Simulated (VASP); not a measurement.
# BaAlGeH (P3m1) in VASP: notebook

Runs on BaAlGeH. Level: PBEsol. Tasks: single point.

Program: VASP 6.6.1. These are calculated values, not measurements. Logs are shortened: lines on timing, memory, paths and dates and some standing lists are left out, and cuts for length are marked.

### Step 1. The cell of the first run

It takes space group P3m1 (No. 156, trigonal). Conventional cell: a = 4.236 Å, b = 4.236 Å, c = 5.477 Å, α = 90.00°, β = 90.00°, γ = 120.00°. Ba (site symmetry 3m) has 3 H at 2.55 Å and 3 Ge at 3.49 Å and 3 Al at 3.51 Å within 3.6 Å. Al (site symmetry 3m) has 1 H at 1.81 Å and 3 Ge at 2.49 Å within 2.5 Å. Within 3.5 Å of Ge (site symmetry 3m) lie 3 Al at 2.49 Å and 3 H at 3.34 Å and 3 Ba at 3.49 Å. Within 2.4 Å of H (site symmetry 3m) lie 1 Al at 1.81 Å.

### Step 2. Single point, PBEsol (strain -0.025 along x and y, +0.050 along z)

INCAR

```
SYSTEM = BaAlGeH
  PREC = Accurate
  ENCUT = 500
  EDIFF = 1E-6
  ISMEAR = 0
  SIGMA = 0.05
  LREAL = .False.
  LASPH = .True.
  NELM = 120
  ALGO = Normal
  ISIF = 2
  LWAVE = .False.
  LCHARG = .False.
  GGA = PS
  NBANDS = 22
  GGA_COMPAT = .False.
```

KPOINTS

```
Automatic mesh
0
Gamma
  6 6 6
  0 0 0
```

POSCAR

```
BaAlGeH
1.0
    4.2362182336      0.0000000000      0.0000000000
   -2.1181091168      3.6686726062      0.0000000000
    0.0000000000      0.0000000000      5.4768630000
Ba Al Ge H
1 1 1 1
Direct
    0.0000000000      0.0000000000      0.0000000000
    0.6666666667      0.3333333333      0.5395000000
    0.3333333333      0.6666666667      0.4551000000
    0.6666666667      0.3333333333      0.8703000000
```

Potentials or basis: VASP PAW PBE potentials, release 64 (Ba_sv, Al, Ge_d, H).

Command:

```
cat potpaw_PBE.64/Ba_sv/POTCAR potpaw_PBE.64/Al/POTCAR potpaw_PBE.64/Ge_d/POTCAR potpaw_PBE.64/H/POTCAR > POTCAR
mpirun -np 1 vasp_std > vasp.out
```

OUTCAR:

```text
SYSTEM = BaAlGeH
   PREC = Accurate
   ENCUT = 500
   EDIFF = 1E-6
   ISMEAR = 0
   LREAL = .False.
   LASPH = .True.
   NELM = 120
   ISIF = 2
   GGA = PS

 ion  position               nearest neighbor table
   1  0.000  0.000  0.000-   4 2.55   4 2.55   4 2.55   3 3.49   3 3.49   3 3.49   2 3.51   2 3.51
                             2 3.51   2 3.84   2 3.84   2 3.84
   2  0.667  0.333  0.539-   4 1.81   3 2.49   3 2.49   3 2.49   1 3.51   1 3.51   1 3.51   1 3.84
                             1 3.84   1 3.84
   3  0.333  0.667  0.455-   2 2.49   2 2.49   2 2.49   1 3.49   1 3.49   1 3.49
   4  0.667  0.333  0.870-   2 1.81   1 2.55   1 2.55   1 2.55

  LATTYP: Found a hexagonal cell.
 ALAT       =     4.2362182336
 C/A-ratio  =     1.2928661126

  Lattice vectors:

 A1 = (   4.2362182336,   0.0000000000,   0.0000000000)
 A2 = (  -2.1181091168,   3.6686726062,   0.0000000000)
 A3 = (   0.0000000000,   0.0000000000,   5.4768630000)

Analysis of symmetry for initial positions (statically):
=====================================================================
 Subroutine PRICEL returns:
 Original cell was already a primitive cell.

 Routine SETGRP: Setting up the symmetry group for a
 hexagonal supercell.

 Subroutine GETGRP returns: Found  6 space group operations
 (whereof  6 operations were pure point group operations)
 out of a pool of 24 trial point group operations.

The static configuration has the point symmetry C_3v.

Analysis of symmetry for dynamics (positions and initial velocities):
=====================================================================
 Subroutine PRICEL returns:
 Original cell was already a primitive cell.

 Routine SETGRP: Setting up the symmetry group for a
 hexagonal supercell.

 Subroutine GETGRP returns: Found  6 space group operations
 (whereof  6 operations were pure point group operations)
 out of a pool of 24 trial point group operations.

The dynamic configuration has the point symmetry C_3v.

 Subroutine INISYM returns: Found  6 space group operations
 (whereof  6 operations are pure point group operations),
 and found     1 'primitive' translations

----------------------------------------------------------------------------------------

                                     Primitive cell

  volume of cell :      85.1176

  direct lattice vectors                    reciprocal lattice vectors
     4.236218234  0.000000000  0.000000000     0.236059604  0.136289076  0.000000000
    -2.118109117  3.668672606  0.000000000     0.000000000  0.272578152  0.000000000
     0.000000000  0.000000000  5.476863000     0.000000000  0.000000000  0.182586272

  length of vectors
     4.236218234  4.236218234  5.476863000     0.272578152  0.272578152  0.182586272

  position of ions in fractional coordinates (direct lattice)
     0.000000000  0.000000000  0.000000000
     0.666666667  0.333333333  0.539500000
     0.333333333  0.666666667  0.455100000
     0.666666667  0.333333333  0.870300000

  ion indices of the primitive-cell ions
   primitive index   ion index
                 1           1
                 2           2
                 3           3
                 4           4

----------------------------------------------------------------------------------------

 KPOINTS: Automatic mesh

Automatic generation of k-mesh.
 Grid dimensions read from file:
 generate k-points for:    6    6    6

 Generating k-lattice:

  Cartesian coordinates                     Fractional coordinates (reciprocal lattice)
     0.039343267  0.022714846  0.000000000     0.166666667  0.000000000  0.000000000
     0.000000000  0.045429692  0.000000000     0.000000000  0.166666667  0.000000000
     0.000000000  0.000000000  0.030431045     0.000000000  0.000000000  0.166666667

  Length of vectors
     0.045429692  0.045429692  0.030431045

  Shift w.r.t. Gamma in fractional coordinates (k-lattice)
     0.000000000  0.000000000  0.000000000

 Subroutine IBZKPT returns following result:
 ===========================================

 Found     34 irreducible k-points:

 Following reciprocal coordinates:
            Coordinates               Weight
  0.000000  0.000000  0.000000      1.000000
  0.166667  0.000000  0.000000      6.000000
  0.333333  0.000000  0.000000      6.000000
  0.500000  0.000000  0.000000      3.000000
  0.166667  0.166667  0.000000      6.000000
  0.333333  0.166667  0.000000     12.000000
[... 16 lines left out ...]
  0.500000  0.000000  0.333333      6.000000
  0.166667  0.166667  0.333333     12.000000
 [... further k-points ...]
   k-points           NKPTS =     34   k-points in BZ     NKDIM =     34   number of bands    NBANDS=     22
   number of dos      NEDOS =    301   number of ions     NIONS =      4
   total plane-waves  NPLWV =  40960
   dimension x,y,z NGX =    32 NGY =   32 NGZ =   40
   dimension x,y,z NGXF=    64 NGYF=   64 NGZF=   80
   ions per type =               1   1   1   1
   NGX,Y,Z   is equivalent  to a cutoff of  12.56, 12.56, 12.14 a.u.
   NGXF,Y,Z  is equivalent  to a cutoff of  25.12, 25.12, 24.28 a.u.
 SYSTEM =  BaAlGeH
   PREC   = accura    normal or accurate (medium, high low for compatibility)
   ISTART =      0    job   : 0-new  1-cont  2-samecut
   ICHARG =      2    charge: 1-file 2-atom 10-const
   ISPIN  =      1    spin polarized calculation?
   LNONCOLLINEAR =      F non collinear calculations
   LSORBIT =      F    spin-orbit coupling
   LASPH  =      T    aspherical Exc in radial PAW
   ENCUT  =  500.0 eV  36.75 Ry    6.06 a.u.   7.72  7.72  9.99*2*pi/ulx,y,z
   NELM   =    120;   NELMIN=  2; NELMDL= -5     # of ELM steps
   EDIFF  = 0.1E-05   stopping-criterion for ELM
   LREAL  =      F    real-space projection
   EDIFFG = 0.1E-04   stopping-criterion for IOM
   NSW    =      0    number of steps for IOM
   IBRION =     -1    ionic relax: 0-MD 1-quasi-New 2-CG
   NFREE  =      0    steps in history (QN), initial steepest desc. (CG)
   ISIF   =      2    stress and relaxation
   ISYM   =      2    0-nonsym 1-usesym 2-fastsym
   POTIM  = 0.5000    time-step for ionic-motion
   TEBEG  =    0.0;   TEEND  =   0.0 temperature during run
   PSTRESS=    0.0 pullay stress
   NELECT =      28.0000    total number of electrons
   NUPDOWN=      -1.0000    fix difference up-down
   EMIN   =  10.00;   EMAX   =-10.00  energy-range for DOS
   EFERMI =   0.00;   METHOD = LEGACY
   ISMEAR =     0;   SIGMA  =   0.05  broadening in eV -4-tet -1-fermi 0-gaus
   EFERMI_NEDOS =   21; number of points for ismear=-14 and -15
   IALGO  =     38    algorithm
   IMIX   =      4    mixing-type and parameters
     AMIX     =   0.40;   BMIX     =  1.00
     AMIX_MAG =   1.60;   BMIX_MAG =  1.00
  volume/ion in A,a.u.               =      21.28       143.60
  Fermi-wavevector in a.u.,A,eV,Ry     =   1.130111  2.135600 17.376694  1.277151
  Thomas-Fermi vector in A             =   2.266807
   LORBIT       =      0    0 simple, 1 ext, 2 COOP (PROOUT), +10 PAW based schemes
   GGA     = PS    functional components
   LHFCALC =     F    Hartree Fock is set to
   AEXX    =    0.0000 exact exchange contribution
   IVDW    =     0    specifies the selected vdW correction
   LEPSILON=     F    determine dielectric tensor
   LRPA    =     F    only Hartree local field effects (RPA)
 non-spin polarized calculation
 Gauss-broadening in eV      SIGMA  =   0.05
  energy-cutoff  :      500.00
  volume of cell :       85.12
 maximum number of plane-waves:      2192
 NGX is ok and might be reduce to    32
   NGX = 15   NGY = 15   NGZ = 19

 number of electron      27.9999991 magnetization

 Free energy of the ion-electron system (eV)
  ---------------------------------------------------
  ext. energy  EPLUGINS =         0.00000000
  ---------------------------------------------------
  free energy    TOTEN  =       -16.53946064 eV

  energy without entropy =      -16.53946064  energy(sigma->0) =      -16.53946064

 E-fermi :   4.0186     XC(G=0):  -9.5399

 val. band max:        3.7298576725   @ k =   0.0000   0.0000   0.5000
 cond. band min:       4.4409545570   @ k =   0.5000   0.0000   0.1667
 fundamental gap:      0.7110968844
 Fermi energy:         4.0186423201

 k-point     1 :       0.0000    0.0000    0.0000
  band No.  band energies     occupation
      1     -23.8313      2.00000
      2     -19.6348      2.00000
      3     -19.6348      2.00000
      4     -19.6123      2.00000
      5     -19.6067      2.00000
      6     -19.6067      2.00000
[... 14 lines left out ...]
     21       8.0385      0.00000
     22       8.1447      0.00000

 k-point     2 :       0.1667    0.0000    0.0000
  band No.  band energies     occupation
      1     -23.8155      2.00000
      2     -19.6349      2.00000
      3     -19.6338      2.00000
      4     -19.6117      2.00000
      5     -19.6070      2.00000
      6     -19.6067      2.00000
[... 14 lines left out ...]
     21       8.8399      0.00000
     22       9.0195      0.00000

 k-point     3 :       0.3333    0.0000    0.0000
  band No.  band energies     occupation
      1     -23.7837      2.00000
      2     -19.6353      2.00000
      3     -19.6319      2.00000
      4     -19.6104      2.00000
      5     -19.6077      2.00000
      6     -19.6067      2.00000
[... 14 lines left out ...]
     21      10.4085      0.00000
     22      11.2852      0.00000
[... 476 lines left out ...]
 k-point    23 :       0.5000    0.0000    0.3333
  band No.  band energies     occupation
      1     -23.7669      2.00000
      2     -19.6355      2.00000
      3     -19.6310      2.00000
      4     -19.6098      2.00000
      5     -19.6077      2.00000
      6     -19.6067      2.00000
[... 14 lines left out ...]
     21      10.0107      0.00000
     22      10.9103      0.00000

 k-point    24 :       0.1667    0.1667    0.3333
  band No.  band energies     occupation
      1     -23.7907      2.00000
      2     -19.6349      2.00000
      3     -19.6327      2.00000
      4     -19.6107      2.00000
      5     -19.6073      2.00000
      6     -19.6067      2.00000
[... 14 lines left out ...]
     21       9.7012      0.00000
     22      10.9109      0.00000

 [... further k-points ...]

------------------------ aborting loop because EDIFF is reached ----------------------------------------

  FORCE on cell =-STRESS in cart. coord.  units (eV):
  Direction    XX          YY          ZZ          XY          YZ          ZX
  --------------------------------------------------------------------------------------
  -------------------------------------------------------------------------------------
  Total        1.2059689      1.2059689     -2.0469513      0.0000000      0.0000000      0.0000000
  in kB       22.7000877     22.7000877    -38.5299927      0.0000000      0.0000000      0.0000000
  external PRESSURE =       2.2900609 kB  Pullay stress =       0.0000000 kB

 VOLUME and BASIS-vectors are now :
 -----------------------------------------------------------------------------
  energy-cutoff  :      500.00
  volume of cell :       85.12
      direct lattice vectors                 reciprocal lattice vectors
     4.236218234  0.000000000  0.000000000     0.236059604  0.136289076  0.000000000
    -2.118109117  3.668672606  0.000000000     0.000000000  0.272578152  0.000000000
     0.000000000  0.000000000  5.476863000     0.000000000  0.000000000  0.182586272

 POSITION                                       TOTAL-FORCE (eV/Angst)
 -----------------------------------------------------------------------------------
      0.00000      0.00000      0.00000        -0.000000      0.000000      0.003204
      2.11811      1.22289      2.95477        -0.000000      0.000000      0.226635
     -0.00000      2.44578      2.49252         0.000000     -0.000000     -0.028715
      2.11811      1.22289      4.76651        -0.000000      0.000000     -0.201124
 -----------------------------------------------------------------------------------
    total drift:                                0.000001     -0.000000     -0.000004

  FREE ENERGIE OF THE ION-ELECTRON SYSTEM (eV)
  ---------------------------------------------------
  free  energy   TOTEN  =       -16.5394606392 eV

  energy  without entropy=      -16.5394606392  energy(sigma->0) =      -16.53946064
```

It took 40 s on 1 thread of Intel Xeon (Emerald Rapids), shared host; peak memory 0.24 GiB.

What came out:

* Free energy: -16.5395 eV
* Pressure: 0.2 GPa
* Largest force: 0.227 eV/Å
* Band gap on the k mesh: 0.71 eV (least direct gap 1.43 eV)

Forces in eV/Å, atoms in the order of the input:
```
Ba   0.000  0.000  0.003
Al   0.000  0.000  0.227
Ge   0.000  0.000 -0.029
H    0.000  0.000 -0.201
```

Caveat: the cell differs from its parent crystal (strain -0.025 along x and y, +0.050 along z); the stress differs along the axes, from -4 to 2 GPa; the PAW data sets were made with another functional, which shifts forces and pressure a little; spin-orbit coupling is left out, which moves the levels of the heavy elements. A k mesh can miss the band edges.

(Part 1 of 3 ends here.)
